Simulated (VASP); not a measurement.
# LiIn3 (Pm-3m) in VASP: notebook

The runs below take LiIn3 through single point, with r2SCAN.

Everything below comes from runs of VASP 6.6.1. Logs are shortened: lines on timing, memory, paths and dates and some standing lists are left out, and cuts for length are marked.

### 1 The cell of the first run

Symmetry: Pm-3m, No. 221, cubic system. The conventional cell has a = 4.493 Å, b = 4.493 Å, c = 4.493 Å, α = 90.00°, β = 90.00°, γ = 90.00°. Li (site symmetry m-3m) has 12 In at 3.18 Å within 4.2 Å. In (site symmetry 4/mmm) has 4 Li at 3.18 Å and 8 In at 3.18 Å within 4.2 Å.

### 2 Single point, r2SCAN

Input file POSCAR:

```
LiIn3
1.0
    4.4928499200      0.0000000000      0.0000000000
    0.0000000000      4.4928499200      0.0000000000
    0.0000000000      0.0000000000      4.4928499200
Li In
1 3
Direct
    0.5000000000      0.5000000000      0.5000000000
    0.5000000000      0.0000000000      0.0000000000
    0.0000000000      0.5000000000      0.0000000000
    0.0000000000      0.0000000000      0.5000000000
```

Input file INCAR.step1:

```
PREC = Accurate ; ENCUT = 520
ISMEAR = 0 ; SIGMA = 0.1
LREAL = F ; LASPH = T
NELM = 60 ; NBANDS = 29
GGA = PE ; ALGO = Normal
EDIFF = 1E-4 ; LWAVE = T
LCHARG = F
```

Input file INCAR.step2:

```
PREC = Accurate ; ENCUT = 520
EDIFF = 1E-6 ; ISMEAR = 0
SIGMA = 0.1 ; LREAL = F
LASPH = T ; NELM = 60
ALGO = Normal ; ISIF = 2
LWAVE = F ; LCHARG = F
METAGGA = R2SCAN ; LMIXTAU = T
NBANDS = 29 ; ISTART = 1
```

Input file KPOINTS:

```
regular mesh
0
Gamma
  1 1 1
```

Potentials or basis: VASP PAW PBE potentials, release 64 (Li_sv, In_d).

Command:

```
> cat potpaw_PBE.64/Li_sv/POTCAR potpaw_PBE.64/In_d/POTCAR > POTCAR
> cp INCAR.step1 INCAR
> mpirun -np 1 vasp_gam > vasp.out
> cp INCAR.step2 INCAR
> mpirun -np 1 vasp_gam > vasp.out
```

OUTCAR:

```text
PREC = Accurate
   ENCUT = 520
   EDIFF = 1E-6
   ISMEAR = 0
   LREAL = F
   LASPH = T
   NELM = 60
   ISIF = 2
   METAGGA = R2SCAN
   ISTART = 1

 ion  position               nearest neighbor table
   1  0.500  0.500  0.500-   2 3.18   3 3.18   4 3.18   2 3.18   3 3.18   2 3.18   4 3.18   2 3.18
                             3 3.18   4 3.18   3 3.18   4 3.18
   2  0.500  0.000  0.000-   1 3.18   3 3.18   4 3.18   1 3.18   4 3.18   1 3.18   3 3.18   1 3.18
                             3 3.18   4 3.18   4 3.18   3 3.18
   3  0.000  0.500  0.000-   1 3.18   2 3.18   4 3.18   1 3.18   4 3.18   2 3.18   4 3.18   4 3.18
                             1 3.18   2 3.18   1 3.18   2 3.18
   4  0.000  0.000  0.500-   1 3.18   2 3.18   3 3.18   2 3.18   3 3.18   1 3.18   3 3.18   3 3.18
                             1 3.18   2 3.18   2 3.18   1 3.18

  LATTYP: Found a simple cubic cell.
 ALAT       =     4.4928499200

  Lattice vectors:

 A1 = (   4.4928499200,   0.0000000000,   0.0000000000)
 A2 = (   0.0000000000,   4.4928499200,   0.0000000000)
 A3 = (   0.0000000000,   0.0000000000,   4.4928499200)

Analysis of symmetry for initial positions (statically):
=====================================================================
 Subroutine PRICEL returns:
 Original cell was already a primitive cell.

 Routine SETGRP: Setting up the symmetry group for a
 simple cubic supercell.

 Subroutine GETGRP returns: Found 48 space group operations
 (whereof 48 operations were pure point group operations)
 out of a pool of 48 trial point group operations.

The static configuration has the point symmetry O_h .

Analysis of symmetry for dynamics (positions and initial velocities):
=====================================================================
 Subroutine PRICEL returns:
 Original cell was already a primitive cell.

 Routine SETGRP: Setting up the symmetry group for a
 simple cubic supercell.

 Subroutine GETGRP returns: Found 48 space group operations
 (whereof 48 operations were pure point group operations)
 out of a pool of 48 trial point group operations.

The dynamic configuration has the point symmetry O_h .

 Subroutine INISYM returns: Found 48 space group operations
 (whereof 48 operations are pure point group operations),
 and found     1 'primitive' translations

----------------------------------------------------------------------------------------

                                     Primitive cell

  volume of cell :      90.6913

  direct lattice vectors                    reciprocal lattice vectors
     4.492849920  0.000000000  0.000000000     0.222575875  0.000000000  0.000000000
     0.000000000  4.492849920  0.000000000     0.000000000  0.222575875  0.000000000
     0.000000000  0.000000000  4.492849920     0.000000000  0.000000000  0.222575875

  length of vectors
     4.492849920  4.492849920  4.492849920     0.222575875  0.222575875  0.222575875

  position of ions in fractional coordinates (direct lattice)
     0.500000000  0.500000000  0.500000000
     0.500000000  0.000000000  0.000000000
     0.000000000  0.500000000  0.000000000
     0.000000000  0.000000000  0.500000000

  ion indices of the primitive-cell ions
   primitive index   ion index
                 1           1
                 2           2
                 3           3
                 4           4

----------------------------------------------------------------------------------------

 KPOINTS: regular mesh

Automatic generation of k-mesh.
 Grid dimensions read from file:
 generate k-points for:    1    1    1

 Generating k-lattice:

  Cartesian coordinates                     Fractional coordinates (reciprocal lattice)
     0.222575875  0.000000000  0.000000000     1.000000000  0.000000000  0.000000000
     0.000000000  0.222575875  0.000000000     0.000000000  1.000000000  0.000000000
     0.000000000  0.000000000  0.222575875     0.000000000  0.000000000  1.000000000

  Length of vectors
     0.222575875  0.222575875  0.222575875

  Shift w.r.t. Gamma in fractional coordinates (k-lattice)
     0.000000000  0.000000000  0.000000000

 Subroutine IBZKPT returns following result:
 ===========================================

 Found      1 irreducible k-points:

 Following reciprocal coordinates:
            Coordinates               Weight
  0.000000  0.000000  0.000000      1.000000
   k-points           NKPTS =      1   k-points in BZ     NKDIM =      1   number of bands    NBANDS=     29
   number of dos      NEDOS =    301   number of ions     NIONS =      4
   total plane-waves  NPLWV =  46656
   dimension x,y,z NGX =    36 NGY =   36 NGZ =   36
   dimension x,y,z NGXF=    72 NGYF=   72 NGZF=   72
   ions per type =               1   3
   NGX,Y,Z   is equivalent  to a cutoff of  13.32, 13.32, 13.32 a.u.
   NGXF,Y,Z  is equivalent  to a cutoff of  26.64, 26.64, 26.64 a.u.
 SYSTEM =  unknown system
   PREC   = accura    normal or accurate (medium, high low for compatibility)
   ISTART =      1    job   : 0-new  1-cont  2-samecut
   ICHARG =      0    charge: 1-file 2-atom 10-const
   ISPIN  =      1    spin polarized calculation?
   LNONCOLLINEAR =      F non collinear calculations
   LSORBIT =      F    spin-orbit coupling
   LASPH  =      T    aspherical Exc in radial PAW
   ENCUT  =  520.0 eV  38.22 Ry    6.18 a.u.   8.35  8.35  8.35*2*pi/ulx,y,z
   NELM   =     60;   NELMIN=  2; NELMDL=  0     # of ELM steps
   EDIFF  = 0.1E-05   stopping-criterion for ELM
   LREAL  =      F    real-space projection
   EDIFFG = 0.1E-04   stopping-criterion for IOM
   NSW    =      0    number of steps for IOM
   IBRION =     -1    ionic relax: 0-MD 1-quasi-New 2-CG
   NFREE  =      0    steps in history (QN), initial steepest desc. (CG)
   ISIF   =      2    stress and relaxation
   ISYM   =      2    0-nonsym 1-usesym 2-fastsym
   POTIM  = 0.5000    time-step for ionic-motion
   TEBEG  =    0.0;   TEEND  =   0.0 temperature during run
   PSTRESS=    0.0 pullay stress
   NELECT =      42.0000    total number of electrons
   NUPDOWN=      -1.0000    fix difference up-down
   EMIN   =  10.00;   EMAX   =-10.00  energy-range for DOS
   EFERMI =   0.00;   METHOD = LEGACY
   ISMEAR =     0;   SIGMA  =   0.10  broadening in eV -4-tet -1-fermi 0-gaus
   EFERMI_NEDOS =   21; number of points for ismear=-14 and -15
   IALGO  =     38    algorithm
   IMIX   =      4    mixing-type and parameters
     AMIX     =   0.40;   BMIX     =  1.00
     AMIX_MAG =   1.60;   BMIX_MAG =  1.00
  volume/ion in A,a.u.               =      22.67       153.00
  Fermi-wavevector in a.u.,A,eV,Ry     =   1.266590  2.393508 21.827146  1.604250
  Thomas-Fermi vector in A             =   2.399783
   LORBIT       =      0    0 simple, 1 ext, 2 COOP (PROOUT), +10 PAW based schemes
   METAGGA = R2SCAN    functional components
   LHFCALC =     F    Hartree Fock is set to
   AEXX    =    0.0000 exact exchange contribution
   IVDW    =     0    specifies the selected vdW correction
   LEPSILON=     F    determine dielectric tensor
   LRPA    =     F    only Hartree local field effects (RPA)
 non-spin polarized calculation
 Gauss-broadening in eV      SIGMA  =   0.10
  energy-cutoff  :      520.00
  volume of cell :       90.69
 maximum number of plane-waves:      1235
 NGX is ok and might be reduce to    36
   NGX = 17   NGY = 17   NGZ = 17

 number of electron      42.0000049 magnetization

 Free energy of the ion-electron system (eV)
  ---------------------------------------------------
  ext. energy  EPLUGINS =         0.00000000
  ---------------------------------------------------
  free energy    TOTEN  =       -65.08220272 eV

  energy without entropy =      -64.96936481  energy(sigma->0) =      -65.02578376

 E-fermi :   5.5467     XC(G=0): -10.6534

 val. band max:        5.5467495958   @ k =   0.0000   0.0000   0.0000
 cond. band min:       5.5467495960   @ k =   0.0000   0.0000   0.0000
 fundamental gap:      0.0000000002
 Fermi energy:         5.5467495959

 k-point     1 :       0.0000    0.0000    0.0000
  band No.  band energies     occupation
      1     -41.8139      2.00000
      2      -8.6742      2.00000
      3      -8.6742      2.00000
      4      -8.6742      2.00000
      5      -8.6441      2.00000
      6      -8.4635      2.00000
      7      -8.4635      2.00000
      8      -8.2332      2.00000
      9      -8.2332      2.00000
     10      -8.2332      2.00000
     11      -8.1098      2.00000
     12      -8.1098      2.00000
     13      -7.9999      2.00000
     14      -7.9105      2.00000
     15      -7.9105      2.00000
     16      -7.9105      2.00000
     17      -2.8456      2.00000
     18       4.9573      2.00000
     19       4.9573      2.00000
     20       4.9573      2.00000
     21       5.5467      1.00000
     22       5.5467      1.00000
     23      10.1952      0.00000
     24      12.2027      0.00000
     25      12.2027      0.00000
     26      12.2027      0.00000
     27      13.0366      0.00000
     28      13.0366      0.00000
     29      13.0366      0.00000

------------------------ aborting loop because EDIFF is reached ----------------------------------------

  FORCE on cell =-STRESS in cart. coord.  units (eV):
  Direction    XX          YY          ZZ          XY          YZ          ZX
  --------------------------------------------------------------------------------------
  -------------------------------------------------------------------------------------
  Total        1.6345531      1.6345531      1.6345531      0.0000000     -0.0000000      0.0000000
  in kB       28.8764559     28.8764559     28.8764559      0.0000000     -0.0000000      0.0000000
  external PRESSURE =      28.8764559 kB  Pullay stress =       0.0000000 kB

 VOLUME and BASIS-vectors are now :
 -----------------------------------------------------------------------------
  energy-cutoff  :      520.00
  volume of cell :       90.69
      direct lattice vectors                 reciprocal lattice vectors
     4.492849920  0.000000000  0.000000000     0.222575875  0.000000000  0.000000000
     0.000000000  4.492849920  0.000000000     0.000000000  0.222575875  0.000000000
     0.000000000  0.000000000  4.492849920     0.000000000  0.000000000  0.222575875

 POSITION                                       TOTAL-FORCE (eV/Angst)
 -----------------------------------------------------------------------------------
      2.24642      2.24642      2.24642         0.000000      0.000000      0.000000
      2.24642      0.00000      0.00000         0.000000      0.000000      0.000000
      0.00000      2.24642      0.00000         0.000000      0.000000      0.000000
      0.00000      0.00000      2.24642         0.000000      0.000000      0.000000
 -----------------------------------------------------------------------------------
    total drift:                                0.000000      0.000000     -0.000000

  FREE ENERGIE OF THE ION-ELECTRON SYSTEM (eV)
  ---------------------------------------------------
  free  energy   TOTEN  =       -65.0822027219 eV

  energy  without entropy=      -64.9693648052  energy(sigma->0) =      -65.02578376
```

Wall time 21 s (1 thread of Intel Xeon 6975P-C (Granite Rapids), shared host); peak memory 0.21 GiB.

What came out:

```yaml
Free_energy: -65.0822 eV
Band_gap_on_the_k_mesh: zero (filled and empty bands touch)
```

Levels at points of the mesh, in eV from the Fermi level:
| k point | band 18 | band 19 | band 20 | band 21 | band 22 | band 23 | band 24 | band 25 | band 26 | band 27 |
| --- | --- | --- | --- | --- | --- | --- | --- | --- | --- | --- |
| (0.00, 0.00, 0.00) | -0.59 | -0.59 | -0.59 | 0.00 | 0.00 | 4.65 | 6.66 | 6.66 | 6.66 | 7.49 |

Caveat: the k points lie up to 1.40 Å⁻¹ apart, too coarse for converged energies, forces and pressures; the cutoff is under 1.25 times the usual one of these potentials, so pressure, stress and relaxed cells hold a basis-set (Pulay) error; the PAW data sets were made with another functional, which shifts forces and pressure a little; spin-orbit coupling is left out, which moves the levels of the heavy elements.

(Part 1 of 3 ends here.)

The gap in the log of VASP goes by the Fermi energy; the results here count the filled bands.